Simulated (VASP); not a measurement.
# MoPt (Pmma) in VASP: single point with r2SCAN

Aim: the single point of MoPt with r2SCAN.

Everything below comes from runs of VASP 6.6.1. Logs are shortened: lines on timing, memory, paths and dates and some standing lists are left out, and cuts for length are marked.

## Step 1: The cell of the first run

Symmetry: Pmma, No. 51, orthorhombic system. The conventional cell has a = 4.477 Å, b = 2.734 Å, c = 4.958 Å, α = 90.00°, β = 90.00°, γ = 90.00°. Within 3.6 Å of Mo (site symmetry mm2) lie 4 Mo at 2.73 to 2.75 Å and 8 Pt at 2.76 to 2.84 Å. Pt (site symmetry mm2) has 4 Pt at 2.73 to 2.76 Å and 8 Mo at 2.76 to 2.84 Å within 3.6 Å.

## Step 2: Single point, r2SCAN

POSCAR reads:

```
MoPt
1.0
    4.4766142177      0.0000000000      0.0000000000
    0.0000000000      2.7337345450      0.0000000000
    0.0000000000      0.0000000000      4.9584017110
Mo Pt
2 2
Direct
    0.2500000000      0.0000000000      0.1617503700
    0.7500000000      0.0000000000      0.8382496300
    0.2500000000      0.5000000000      0.6627289500
    0.7500000000      0.5000000000      0.3372710500
```

INCAR.step1 reads:

```
SYSTEM = MoPt
ALGO     = Normal         ! electronic algorithm
EDIFF    = 1E-4           ! SCF threshold, eV
ENCUT    = 520            ! plane-wave cutoff, eV
GGA      = PE             ! functional
ISMEAR   = 0              ! smearing method
LASPH    = .True.         ! aspherical terms in the spheres
LCHARG   = .False.        ! write CHGCAR
LREAL    = .False.        ! projectors in reciprocal space
LWAVE    = .True.         ! write WAVECAR
NBANDS   = 32             ! bands
NELM     = 60             ! most SCF steps
PREC     = Accurate       ! precision mode
SIGMA    = 0.05           ! smearing width, eV
```

INCAR.step2 reads:

```
SYSTEM = MoPt
ALGO     = Normal         ! electronic algorithm
EDIFF    = 1E-7           ! SCF threshold, eV
ENCUT    = 520            ! plane-wave cutoff, eV
ISIF     = 2              ! what is computed and relaxed
ISMEAR   = 0              ! smearing method
ISTART   = 1            
LASPH    = .True.         ! aspherical terms in the spheres
LCHARG   = .False.        ! write CHGCAR
LMIXTAU  = .True.       
LREAL    = .False.        ! projectors in reciprocal space
LWAVE    = .False.        ! write WAVECAR
METAGGA  = R2SCAN         ! meta-GGA
NBANDS   = 32             ! bands
NELM     = 60             ! most SCF steps
PREC     = Accurate       ! precision mode
SIGMA    = 0.05           ! smearing width, eV
```

KPOINTS reads:

```
k-points
0
Gamma
  8 12 8
  0 0 0
```

Potentials or basis: VASP PAW PBE potentials, release 64 (Mo_sv, Pt).

Run with:

```
$ cat potpaw_PBE.64/Mo_sv/POTCAR potpaw_PBE.64/Pt/POTCAR > POTCAR
$ cp INCAR.step1 INCAR
$ mpirun -np 1 vasp_std > vasp.out
$ cp INCAR.step2 INCAR
$ mpirun -np 1 vasp_std > vasp.out
```

OUTCAR:

```text
SYSTEM = MoPt
   EDIFF = 1E-7
   ENCUT = 520
   ISIF = 2
   ISMEAR = 0
   ISTART = 1
   LASPH = .True.
   LREAL = .False.
   METAGGA = R2SCAN
   NELM = 60
   PREC = Accurate

 ion  position               nearest neighbor table
   1  0.250  0.000  0.162-   2 2.75   2 2.75   4 2.76   4 2.76   4 2.76   4 2.76   3 2.83   3 2.83
                             3 2.84   3 2.84
   2  0.750  0.000  0.838-   1 2.75   1 2.75   3 2.76   3 2.76   3 2.76   3 2.76   4 2.83   4 2.83
                             4 2.84   4 2.84
   3  0.250  0.500  0.663-   4 2.76   4 2.76   2 2.76   2 2.76   2 2.76   2 2.76   1 2.83   1 2.83
                             1 2.84   1 2.84
   4  0.750  0.500  0.337-   3 2.76   3 2.76   1 2.76   1 2.76   1 2.76   1 2.76   2 2.83   2 2.83
                             2 2.84   2 2.84

  LATTYP: Found a simple orthorhombic cell.
 ALAT       =     2.7337345450
 B/A-ratio  =     1.6375453227
 C/A-ratio  =     1.8137831707

  Lattice vectors:

 A1 = (   0.0000000000,  -2.7337345450,   0.0000000000)
 A2 = (   4.4766142177,   0.0000000000,   0.0000000000)
 A3 = (   0.0000000000,   0.0000000000,   4.9584017110)

Analysis of symmetry for initial positions (statically):
=====================================================================
 Subroutine PRICEL returns:
 Original cell was already a primitive cell.

 Routine SETGRP: Setting up the symmetry group for a
 simple orthorhombic supercell.

 Subroutine GETGRP returns: Found  8 space group operations
 (whereof  4 operations were pure point group operations)
 out of a pool of  8 trial point group operations.

The static configuration has the point symmetry C_2h.
 The point group associated with its full space group is D_2h.

Analysis of symmetry for dynamics (positions and initial velocities):
=====================================================================
 Subroutine PRICEL returns:
 Original cell was already a primitive cell.

 Routine SETGRP: Setting up the symmetry group for a
 simple orthorhombic supercell.

 Subroutine GETGRP returns: Found  8 space group operations
 (whereof  4 operations were pure point group operations)
 out of a pool of  8 trial point group operations.

The dynamic configuration has the point symmetry C_2h.
 The point group associated with its full space group is D_2h.

 Subroutine INISYM returns: Found  8 space group operations
 (whereof  4 operations are pure point group operations),
 and found     1 'primitive' translations

----------------------------------------------------------------------------------------

                                     Primitive cell

  volume of cell :      60.6803

  direct lattice vectors                    reciprocal lattice vectors
     4.476614218  0.000000000  0.000000000     0.223383109  0.000000000  0.000000000
     0.000000000  2.733734545  0.000000000     0.000000000  0.365799965  0.000000000
     0.000000000  0.000000000  4.958401711     0.000000000  0.000000000  0.201677891

  length of vectors
     4.476614218  2.733734545  4.958401711     0.223383109  0.365799965  0.201677891

  position of ions in fractional coordinates (direct lattice)
     0.250000000  0.000000000  0.161750370
     0.750000000  0.000000000  0.838249630
     0.250000000  0.500000000  0.662728950
     0.750000000  0.500000000  0.337271050

  ion indices of the primitive-cell ions
   primitive index   ion index
                 1           1
                 2           2
                 3           3
                 4           4

----------------------------------------------------------------------------------------

 KPOINTS: k-points

Automatic generation of k-mesh.
 Grid dimensions read from file:
 generate k-points for:    8   12    8

 Generating k-lattice:

  Cartesian coordinates                     Fractional coordinates (reciprocal lattice)
     0.027922889  0.000000000  0.000000000     0.125000000  0.000000000  0.000000000
     0.000000000  0.030483330  0.000000000     0.000000000  0.083333333  0.000000000
     0.000000000  0.000000000  0.025209736     0.000000000  0.000000000  0.125000000

  Length of vectors
     0.027922889  0.030483330  0.025209736

  Shift w.r.t. Gamma in fractional coordinates (k-lattice)
     0.000000000  0.000000000  0.000000000

 Subroutine IBZKPT returns following result:
 ===========================================

 Found    175 irreducible k-points:

 Following reciprocal coordinates:
            Coordinates               Weight
  0.000000  0.000000  0.000000      1.000000
  0.125000  0.000000  0.000000      2.000000
  0.250000  0.000000  0.000000      2.000000
  0.375000  0.000000  0.000000      2.000000
  0.500000  0.000000  0.000000      1.000000
  0.000000  0.083333  0.000000      2.000000
[... 16 lines left out ...]
  0.250000  0.333333  0.000000      4.000000
  0.375000  0.333333  0.000000      4.000000
 [... further k-points ...]
   k-points           NKPTS =    175   k-points in BZ     NKDIM =    175   number of bands    NBANDS=     32
   number of dos      NEDOS =    301   number of ions     NIONS =      4
   total plane-waves  NPLWV =  28800
   dimension x,y,z NGX =    36 NGY =   20 NGZ =   40
   dimension x,y,z NGXF=    72 NGYF=   40 NGZF=   80
   ions per type =               2   2
   NGX,Y,Z   is equivalent  to a cutoff of  13.37, 12.16, 13.41 a.u.
   NGXF,Y,Z  is equivalent  to a cutoff of  26.74, 24.33, 26.82 a.u.
 SYSTEM =  MoPt
   PREC   = accura    normal or accurate (medium, high low for compatibility)
   ISTART =      1    job   : 0-new  1-cont  2-samecut
   ICHARG =      0    charge: 1-file 2-atom 10-const
   ISPIN  =      1    spin polarized calculation?
   LNONCOLLINEAR =      F non collinear calculations
   LSORBIT =      F    spin-orbit coupling
   LASPH  =      T    aspherical Exc in radial PAW
   ENCUT  =  520.0 eV  38.22 Ry    6.18 a.u.   8.32  5.08  9.22*2*pi/ulx,y,z
   NELM   =     60;   NELMIN=  2; NELMDL=  0     # of ELM steps
   EDIFF  = 0.1E-06   stopping-criterion for ELM
   LREAL  =      F    real-space projection
   EDIFFG = 0.1E-05   stopping-criterion for IOM
   NSW    =      0    number of steps for IOM
   IBRION =     -1    ionic relax: 0-MD 1-quasi-New 2-CG
   NFREE  =      0    steps in history (QN), initial steepest desc. (CG)
   ISIF   =      2    stress and relaxation
   ISYM   =      2    0-nonsym 1-usesym 2-fastsym
   POTIM  = 0.5000    time-step for ionic-motion
   TEBEG  =    0.0;   TEEND  =   0.0 temperature during run
   PSTRESS=    0.0 pullay stress
   NELECT =      48.0000    total number of electrons
   NUPDOWN=      -1.0000    fix difference up-down
   EMIN   =  10.00;   EMAX   =-10.00  energy-range for DOS
   EFERMI =   0.00;   METHOD = LEGACY
   ISMEAR =     0;   SIGMA  =   0.05  broadening in eV -4-tet -1-fermi 0-gaus
   EFERMI_NEDOS =   21; number of points for ismear=-14 and -15
   IALGO  =     38    algorithm
   IMIX   =      4    mixing-type and parameters
     AMIX     =   0.40;   BMIX     =  1.00
     AMIX_MAG =   1.60;   BMIX_MAG =  1.00
  volume/ion in A,a.u.               =      15.17       102.37
  Fermi-wavevector in a.u.,A,eV,Ry     =   1.514047  2.861134 31.189153  2.292338
  Thomas-Fermi vector in A             =   2.623757
   LORBIT       =      0    0 simple, 1 ext, 2 COOP (PROOUT), +10 PAW based schemes
   METAGGA = R2SCAN    functional components
   LHFCALC =     F    Hartree Fock is set to
   AEXX    =    0.0000 exact exchange contribution
   IVDW    =     0    specifies the selected vdW correction
   LEPSILON=     F    determine dielectric tensor
   LRPA    =     F    only Hartree local field effects (RPA)
 non-spin polarized calculation
 Gauss-broadening in eV      SIGMA  =   0.05
  energy-cutoff  :      520.00
  volume of cell :       60.68
 maximum number of plane-waves:      1660
 NGX is ok and might be reduce to    36
   NGX = 17   NGY = 11   NGZ = 19

 number of electron      47.9999998 magnetization

 Free energy of the ion-electron system (eV)
  ---------------------------------------------------
  ext. energy  EPLUGINS =         0.00000000
  ---------------------------------------------------
  free energy    TOTEN  =      -156.55847739 eV

  energy without entropy =     -156.55462046  energy(sigma->0) =     -156.55654893

 E-fermi :  12.3179     XC(G=0): -14.7472

 val. band max:       12.3146802176   @ k =   0.5000   0.5000   0.2500
 cond. band min:      12.3179680354   @ k =   0.1250   0.4167   0.1250
 fundamental gap:      0.0032878178
 Fermi energy:        12.3178956310

 k-point     1 :       0.0000    0.0000    0.0000
  band No.  band energies     occupation
      1     -50.9275      2.00000
      2     -50.8129      2.00000
      3     -24.4988      2.00000
      4     -24.3995      2.00000
      5     -24.1393      2.00000
      6     -23.9026      2.00000
[... 24 lines left out ...]
     31      16.4441      0.00000
     32      17.4810      0.00000

 k-point     2 :       0.1250    0.0000    0.0000
  band No.  band energies     occupation
      1     -50.9230      2.00000
      2     -50.8172      2.00000
      3     -24.5038      2.00000
      4     -24.4068      2.00000
      5     -24.1225      2.00000
      6     -23.9093      2.00000
[... 24 lines left out ...]
     31      16.1750      0.00000
     32      17.3237      0.00000

 k-point     3 :       0.2500    0.0000    0.0000
  band No.  band energies     occupation
      1     -50.9104      2.00000
      2     -50.8294      2.00000
      3     -24.5104      2.00000
      4     -24.4276      2.00000
      5     -24.0818      2.00000
      6     -23.9279      2.00000
[... 24 lines left out ...]
     31      15.4817      0.00000
     32      16.8497      0.00000

 k-point     4 :       0.3750    0.0000    0.0000
  band No.  band energies     occupation
      1     -50.8916      2.00000
      2     -50.8478      2.00000
      3     -24.5062      2.00000
      4     -24.4573      2.00000
      5     -24.0342      2.00000
      6     -23.9554      2.00000
[... 654 lines left out ...]
     31      18.6946      0.00000
     32      19.1109      0.00000

 k-point    23 :       0.2500    0.3333    0.0000
  band No.  band energies     occupation
      1     -50.8184      2.00000
      2     -50.7398      2.00000
      3     -24.5027      2.00000
      4     -24.4171      2.00000
      5     -24.4139      2.00000
      6     -24.3428      2.00000
[... 24 lines left out ...]
     31      18.6975      0.00000
     32      19.1011      0.00000

 k-point    24 :       0.3750    0.3333    0.0000
  band No.  band energies     occupation
      1     -50.8004      2.00000
      2     -50.7579      2.00000
      3     -24.4819      2.00000
      4     -24.4355      2.00000
      5     -24.4098      2.00000
      6     -24.3704      2.00000
[... 24 lines left out ...]
     31      19.3842      0.00000
     32      19.7611      0.00000

 [... further k-points ...]
[... 5 lines left out ...]
  --------------------------------------------------------------------------------------
  -------------------------------------------------------------------------------------
  Total        0.0795093     -0.0900128     -0.0025638      0.0000000      0.0000000     -0.0000000
  in kB        2.0993294     -2.3766591     -0.0676942      0.0000000      0.0000000     -0.0000000
  external PRESSURE =      -0.1150080 kB  Pullay stress =       0.0000000 kB

 VOLUME and BASIS-vectors are now :
 -----------------------------------------------------------------------------
  energy-cutoff  :      520.00
  volume of cell :       60.68
      direct lattice vectors                 reciprocal lattice vectors
     4.476614218  0.000000000  0.000000000     0.223383109  0.000000000  0.000000000
     0.000000000  2.733734545  0.000000000     0.000000000  0.365799965  0.000000000
     0.000000000  0.000000000  4.958401711     0.000000000  0.000000000  0.201677891

 POSITION                                       TOTAL-FORCE (eV/Angst)
 -----------------------------------------------------------------------------------
      1.11915      0.00000      0.80202         0.000000     -0.000000      0.021519
      3.35746      0.00000      4.15638        -0.000000     -0.000000     -0.021519
      1.11915      1.36687      3.28608         0.000000      0.000000      0.033447
      3.35746      1.36687      1.67233        -0.000000     -0.000000     -0.033447
 -----------------------------------------------------------------------------------
    total drift:                                0.000000     -0.000000      0.000000

  FREE ENERGIE OF THE ION-ELECTRON SYSTEM (eV)
  ---------------------------------------------------
  free  energy   TOTEN  =      -156.5584773922 eV

  energy  without entropy=     -156.5546204584  energy(sigma->0) =     -156.55654893
```

Run time: 16 min. Hardware: 1 thread of Oxide Virtual Turin-like, shared host; peak memory 0.36 GiB.

Results:

```yaml
Free_energy: -156.5585 eV
Pressure: 0.0 GPa
Largest_force: 0.033 eV/Å
Band_gap_on_the_k_mesh: zero (bands 24 and 25 overlap by 2.35 eV)
```

Forces on the atoms (eV/Å):
```
Mo   0.000  0.000  0.022
Mo   0.000  0.000 -0.022
Pt   0.000  0.000  0.033
Pt   0.000  0.000 -0.033
```

Levels at points of the mesh, in eV from the Fermi level:
```csv
k point,band 22,band 23,band 24,band 25,band 26,band 27
"(0.00, 0.00, 0.00)",-1.91,-1.87,-1.53,0.30,1.62,1.89
"(0.50, 0.00, 0.00)",-2.31,-0.24,-0.24,0.44,0.44,1.67
"(0.00, 0.50, 0.00)",-1.50,-1.28,-0.07,1.05,1.61,1.86
"(0.50, 0.50, 0.00)",-2.32,-0.55,-0.55,0.50,0.50,2.77
"(0.00, 0.00, 0.50)",-2.38,-2.10,-2.09,-1.59,0.51,1.18
"(0.50, 0.00, 0.50)",-2.41,-2.28,-2.28,0.48,0.48,1.00
"(0.00, 0.50, 0.50)",-0.92,0.45,0.61,0.72,2.54,2.65
"(0.50, 0.50, 0.50)",-0.58,0.64,0.64,0.64,0.64,2.42
```

Caveat: the PAW data sets were made with another functional, which shifts forces and pressure a little; spin-orbit coupling is left out, which moves the levels of the heavy elements.
